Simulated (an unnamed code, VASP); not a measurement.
## Cross-check of CePd3 between VASP and the unnamed code

One calculation is typed for both programs; each brings its own data sets and cutoff. How far apart do they land? The cell is taken from a series of VASP runs on this material, whose earlier steps may have relaxed, scaled or displaced it; both programs get it as it stands.

Program: the unnamed code. Level of theory: plane waves, with VASP 6.6.1 beside it; relaxation of cell and atoms at PBEsol with D3(BJ) and relaxation of cell and atoms at PBE with D3(BJ). Results are calculated unless marked as measured.

In doubt: a part-filled 4f shell, where there is one, can sit in one of many states, so energies may not be the lowest and differences between runs may mislead; derivatives with an open 4f shell can jump between states, which bears on forces and vibrations.

## (1) The structure

Symmetry: Pm-3m, No. 221, cubic system. The conventional cell has a = 4.033 Å, b = 4.033 Å, c = 4.033 Å, α = 90.00°, β = 90.00°, γ = 90.00°. Ce has 12 Pd at 2.85 Å nearest. Nearest to Pd lie 4 Ce at 2.85 Å and 8 Pd at 2.85 Å. Farther neighbours are not listed.

As a file:

```xyz
4
Lattice="4.0326 0.0000 0.0000 0.0000 4.0326 0.0000 0.0000 0.0000 4.0326" Properties=species:S:1:pos:R:3 pbc="T T T"
Ce    0.0000    0.0000    0.0000
Pd    2.0163    2.0163    0.0000
Pd    0.0000    2.0163    2.0163
Pd    2.0163    0.0000    2.0163
```

## (2) VASP: relaxation of cell and atoms, PBEsol with D3(BJ)

The relaxed volume is the usual yardstick between codes: its relative difference is about their pressure difference at one cell divided by the bulk modulus.

Lines of VASP's logs that name or quote its potential files are left out.

Contents of INCAR:

```
SYSTEM = CePd3
PREC = Accurate
ENCUT = 450
EDIFF = 1E-06
NELM = 150
ISMEAR = 1
SIGMA = 0.15
LREAL = .FALSE.
ALGO = Normal
GGA = PS
IVDW = 12
NBANDS = 29
ISPIN = 2
MAGMOM = 1 0 0 0
LMAXMIX = 6
AMIX = 0.2
BMIX = 1E-04
AMIX_MAG = 0.8
BMIX_MAG = 1E-04
LORBIT = 11
LWAVE = .FALSE.
LCHARG = .FALSE.
KPAR = 4
IBRION = 2
NSW = 50
ISIF = 3
EDIFFG = -0.004
```

Contents of POSCAR:

```
CePd3
1.0
    4.0325796175      0.0000000000      0.0000000000
    0.0000000000      4.0325796175      0.0000000000
    0.0000000000      0.0000000000      4.0325796175
Ce Pd
1 3
Direct
    0.0000000000      0.0000000000      0.0000000000
    0.5000000000      0.5000000000      0.0000000000
    0.0000000000      0.5000000000      0.5000000000
    0.5000000000      0.0000000000      0.5000000000
```

Contents of KPOINTS:

```
Automatic mesh
0
Gamma
8 8 8
0 0 0
```

The projector-augmented-wave data sets are Ce and Pd (PBE family, release 64).

On the command line:

```
$ mpirun -np 4 vasp_std
```

Numbers of over 12 decimals in the logs are rounded to 6 here.

The program printed:

```text
[banner, memory and clock lines left out]
running    4 mpi-ranks, on    1 nodes
 distrk:  each k-point on    1 cores,    4 groups
 distr:  one band on    1 cores,    1 groups

 POSCAR found type information on POSCAR CePd
 POSCAR found :  2 types and       4 ions
|                                                                             |
|               ----> ADVICE to this user running VASP <----                  |
|                                                                             |
|     You enforced a specific xc type in the INCAR file but a different       |
|     [... a line on the potential file left out ...]
|     I HOPE YOU KNOW WHAT YOU ARE DOING!                                     |
|                                                                             |

 LDA part: xc-table for (Slater+PW92), standard interpolation
 POSCAR, INCAR and KPOINTS ok, starting setup
 FFT: planning ... GRIDC
 FFT: planning ... GRID_SOFT
 FFT: planning ... GRID
 WAVECAR not read
 entering main loop
       N       E                     dE             d eps       ncg     rms          rms(c)
DAV:   1     0.309536776352E+03    0.30954E+03   -0.17516E+04  4100   0.161E+03
DAV:   2     0.963870251189E+01   -0.29990E+03   -0.27503E+03  4799   0.326E+02
DAV:   3    -0.282056672416E+02   -0.37844E+02   -0.34432E+02  5019   0.108E+02
DAV:   4    -0.297596061818E+02   -0.15539E+01   -0.15133E+01  6224   0.227E+01
DAV:   5    -0.298465179025E+02   -0.86912E-01   -0.86822E-01  6447   0.437E+00    0.261E+01
DAV:   6    -0.281762242479E+02    0.16703E+01   -0.83791E+00  6454   0.175E+01    0.164E+01
DAV:   7    -0.278267428161E+02    0.34948E+00   -0.25566E+00  5758   0.140E+01    0.889E+00
DAV:   8    -0.276471434617E+02    0.17960E+00   -0.12073E+00  6477   0.991E+00    0.587E+00
DAV:   9    -0.277411645722E+02   -0.94021E-01   -0.58529E-01  5701   0.740E+00    0.402E+00
DAV:  10    -0.276127169472E+02    0.12845E+00   -0.35019E-01  5373   0.856E+00    0.127E+00
DAV:  11    -0.276077705470E+02    0.49464E-02   -0.20090E-02  6148   0.146E+00    0.391E-01
DAV:  12    -0.276074464891E+02    0.32406E-03   -0.48788E-03  6680   0.598E-01    0.156E-01
DAV:  13    -0.276074353891E+02    0.11100E-04   -0.49040E-04  6356   0.181E-01    0.932E-02
DAV:  14    -0.276074300596E+02    0.53295E-05   -0.62470E-05  5712   0.558E-02    0.490E-02
DAV:  15    -0.276074253486E+02    0.47110E-05   -0.19508E-05  6062   0.350E-02    0.135E-02
DAV:  16    -0.276074257285E+02   -0.37995E-06   -0.12144E-06  3251   0.762E-03
   1 F= -.30303619E+02 E0= -.30313626E+02  d E =-.303036E+02  mag=     0.2185
 curvature:   0.00 expect dE= 0.000E+00 dE for cont linesearch  0.000E+00
 trial: gam= 0.00000 g(F)=  0.000E+00 g(S)=  0.531E-04 ort = 0.000E+00 (trialstep = 0.100E+01)
 search vector abs. value=  0.531E-04
 bond charge predicted
       N       E                     dE             d eps       ncg     rms          rms(c)
DAV:   1    -0.276123228403E+02   -0.48975E-02   -0.20010E-02  4306   0.107E+00    0.289E-01
DAV:   2    -0.276115137947E+02    0.80905E-03   -0.20045E-03  5389   0.398E-01    0.129E-01
DAV:   3    -0.276113683547E+02    0.14544E-03   -0.14376E-03  6260   0.310E-01    0.119E-01
DAV:   4    -0.276112456646E+02    0.12269E-03   -0.31096E-04  5721   0.186E-01    0.325E-02
DAV:   5    -0.276112377437E+02    0.79209E-05   -0.41962E-05  6125   0.316E-02    0.226E-02
DAV:   6    -0.276112339435E+02    0.38001E-05   -0.76667E-06  6783   0.156E-02    0.189E-02
DAV:   7    -0.276112333746E+02    0.56891E-06   -0.21046E-06  4409   0.725E-03
   2 F= -.30303643E+02 E0= -.30313674E+02  d E =-.237531E-04  mag=     0.2195
 trial-energy change:   -0.000024  1 .order   -0.000011   -0.000053    0.000030
 step:   0.7863(harm=  0.6375)  dis= 0.00000  next Energy=   -30.303646 (dE=-0.269E-04)
 bond charge predicted
       N       E                     dE             d eps       ncg     rms          rms(c)
DAV:   1    -0.276104805592E+02    0.75338E-03   -0.91890E-04  4356   0.227E-01    0.598E-02
DAV:   2    -0.276104449859E+02    0.35573E-04   -0.10331E-04  5923   0.886E-02    0.269E-02
DAV:   3    -0.276104372787E+02    0.77072E-05   -0.66174E-05  6296   0.679E-02    0.251E-02
DAV:   4    -0.276104314182E+02    0.58605E-05   -0.15322E-05  5735   0.395E-02    0.772E-03
DAV:   5    -0.276104310981E+02    0.32008E-06   -0.15020E-06  3087   0.710E-03
   3 F= -.30303649E+02 E0= -.30313675E+02  d E =-.294454E-04  mag=     0.2194
 curvature:  -0.27 expect dE=-0.162E-05 dE for cont linesearch -0.162E-05
 trial: gam= 0.00000 g(F)=  0.162E-63 g(S)=  0.612E-05 ort =-0.180E-04 (trialstep = 0.957E+00)
 search vector abs. value=  0.612E-05
 reached required accuracy - stopping structural energy minimisation
```

From OUTCAR (step 2):

```text
ion  position               nearest neighbor table
   1  0.000  0.000  0.000-   2 2.85   3 2.85   4 2.85   3 2.85   4 2.85   2 2.85   3 2.85   3 2.85
                             2 2.85   4 2.85   4 2.85   2 2.85
   2  0.500  0.500  0.000-   1 2.85   3 2.85   4 2.85   3 2.85   4 2.85   1 2.85   4 2.85   4 2.85
                             1 2.85   3 2.85   3 2.85   1 2.85
   3  0.000  0.500  0.500-   1 2.85   2 2.85   4 2.85   1 2.85   2 2.85   1 2.85   4 2.85   1 2.85
                             2 2.85   4 2.85   2 2.85   4 2.85
   4  0.500  0.000  0.500-   1 2.85   2 2.85   3 2.85   1 2.85   2 2.85   2 2.85   3 2.85   2 2.85
                             1 2.85   3 2.85   1 2.85   3 2.85

  LATTYP: Found a simple cubic cell.
 ALAT       =     4.0325796175

 Subroutine GETGRP returns: Found 48 space group operations
 (whereof 48 operations were pure point group operations)

The static configuration has the point symmetry O_h .

 Found     35 irreducible k-points:

   k-points           NKPTS =     35   k-points in BZ     NKDIM =     35   number of bands    NBANDS=     29

   dimension x,y,z NGX =    28 NGY =   28 NGZ =   28
   dimension x,y,z NGXF=    56 NGYF=   56 NGZF=   56

   ENCUT  =  450.0 eV  33.07 Ry    5.75 a.u.   6.98  6.98  6.98*2*pi/ulx,y,z

   NELECT =      42.0000    total number of electrons

 k-points in reciprocal lattice and weights: Automatic mesh
   0.00000000  0.00000000  0.00000000       0.002
   0.12500000  0.00000000  0.00000000       0.012
   0.25000000  0.00000000  0.00000000       0.012
   0.37500000  0.00000000  0.00000000       0.012
   0.50000000  0.00000000  0.00000000       0.006
   0.12500000  0.12500000  0.00000000       0.023
   0.25000000  0.12500000  0.00000000       0.047
   0.37500000  0.12500000  0.00000000       0.047
   0.50000000  0.12500000  0.00000000       0.023
[...]
0.50000000  0.50000000  0.37500000       0.012
   0.50000000  0.50000000  0.50000000       0.002

 Edisp (eV)   -2.69241

 average (electrostatic) potential at core
       1 -73.0024       2 -69.9730       3 -69.9730       4 -69.9730

 E-fermi :  11.1352

 spin component 1
 k-point     1 :       0.0000    0.0000    0.0000
  band No.  band energies     occupation
    ...
     22      11.0532      0.89479
     23      11.0532      0.89479
     24      11.0986      0.69983
     25      11.0986      0.69983
     26      11.0986      0.69983
     27      11.1960      0.18626
     28      14.0430     -0.00000
     29      14.0430     -0.00000

 k-point     2 :       0.1250    0.0000    0.0000
  band No.  band energies     occupation
    ...
     20      10.0530      1.00000
     21      11.0457      0.91866
     22      11.0776      0.79991
     23      11.0776      0.79991
     24      11.1004      0.69057
     25      11.1833      0.24383
     26      11.1833      0.24383
     27      11.2249      0.08097
     28      13.1749     -0.00000
     29      13.9211     -0.00000

 k-point     3 :       0.2500    0.0000    0.0000
  band No.  band energies     occupation
    ...
     17       8.9927      1.00000
     18       8.9927      1.00000
     19       9.1772      1.00000
     20      10.0538      1.00000
     21      10.7124      1.00025
     22      11.1522      0.40504
     23      11.1522      0.40504
     24      11.2213      0.09217
     25      11.2910     -0.02865
     26      11.2910     -0.02865
    ...

 k-point     4 :       0.3750    0.0000    0.0000
  band No.  band energies     occupation
    ...
     17       8.3977      1.00000
     18       8.5247      1.00000
     19       9.1039      1.00000
     20       9.7748      1.00000
     21      10.0546      1.00000
     22      11.2871     -0.02638
     23      11.2871     -0.02638
     24      11.3545     -0.02933
     25      11.3622     -0.02706
     26      11.3722     -0.02399
    ...

 k-point     5 :       0.5000    0.0000    0.0000
  band No.  band energies     occupation
    ...
     17       8.2238      1.00000
     18       8.6924      1.00000
     19       9.0558      1.00000
     20       9.0926      1.00000
     21      10.0549      1.00000
     22      11.3381     -0.03335
     23      11.3381     -0.03335
     24      11.3796     -0.02173
     25      11.4314     -0.00868
     26      11.4983     -0.00164
    ...

 k-point     6 :       0.1250    0.1250    0.0000
  band No.  band energies     occupation
    ...
     20       9.9127      1.00000
     21      11.0129      0.99394
     22      11.1138      0.61940
     23      11.1240      0.56301
     24      11.1241      0.56242
     25      11.2297      0.06703
     26      11.2314      0.06252
     27      11.2568      0.00736
     28      13.1761     -0.00000
     29      13.1790     -0.00000

 Edisp (eV)   -2.69322

  Total      -0.01300    -0.01300    -0.01300    -0.00000    -0.00000    -0.00000
  in kB      -0.31739    -0.31739    -0.31739    -0.00000    -0.00000    -0.00000
  external pressure =       -0.32 kB  Pullay stress =        0.00 kB

  energy-cutoff  :      450.00
  volume of cell :       65.65
      direct lattice vectors                 reciprocal lattice vectors
     4.034044791  0.000000000  0.000000000     0.247890158 -0.000000000  0.000000000
     0.000000000  4.034044791  0.000000000    -0.000000000  0.247890158 -0.000000000
    -0.000000000  0.000000000  4.034044791    -0.000000000 -0.000000000  0.247890158

 POSITION                                       TOTAL-FORCE (eV/Angst)
 -----------------------------------------------------------------------------------
      0.00000      0.00000      0.00000        -0.000000     -0.000000      0.000000
      2.01702      2.01702      0.00000        -0.000000     -0.000000      0.000000
      0.00000      2.01702      2.01702         0.000000      0.000000      0.000000
      2.01702      0.00000      2.01702        -0.000000      0.000000      0.000000
 -----------------------------------------------------------------------------------
    total drift:                                0.000000      0.000000      0.000000

  FREE ENERGIE OF THE ION-ELECTRON SYSTEM (eV)
  ---------------------------------------------------
  free  energy   TOTEN  =       -30.3036489424 eV

  energy  without entropy=      -30.3337266529  energy(sigma->0) =      -30.31367485

 reached required accuracy - stopping structural energy minimisation

 total charge
# of ion       s       p       d       f       tot
--------------------------------------------------
    1        2.089   5.655   1.125   1.029   9.897
    2        0.531   0.474   8.560   0.000   9.565
    3        0.531   0.474   8.560   0.000   9.565
    4        0.531   0.474   8.560   0.000   9.565
--------------------------------------------------
tot          3.681   7.077  26.806   1.029  38.593

 magnetization (x)
# of ion       s       p       d       f       tot
--------------------------------------------------
    1       -0.000  -0.000   0.004   0.241   0.244
    2       -0.001   0.000  -0.011   0.000  -0.011
    3       -0.001   0.000  -0.011   0.000  -0.011
    4       -0.001   0.000  -0.011   0.000  -0.011
--------------------------------------------------
tot         -0.003   0.001  -0.028   0.241   0.211

[... 6 further parts left out ...]
```

Without U or exact exchange, f electrons of an open shell come out too delocalised. LASPH is off, so gradient terms of the non-spherical density inside the spheres are left out; for open d or f shells this can shift gaps and moments.

[end of part 1 of 2]

[Lines on the potential files, build, host, timing and source positions are cut from VASP's logs without a mark.]

[Logs are printed without paths, hosts, clocks, repeated set-up lines and the standing remarks that a program may print on its own settings, such as how far it seeks lower states.]

[Hosts, paths, dates, database ids (printed as entryN), source tags and the programs' standing remarks are cut or masked in the printed files.]
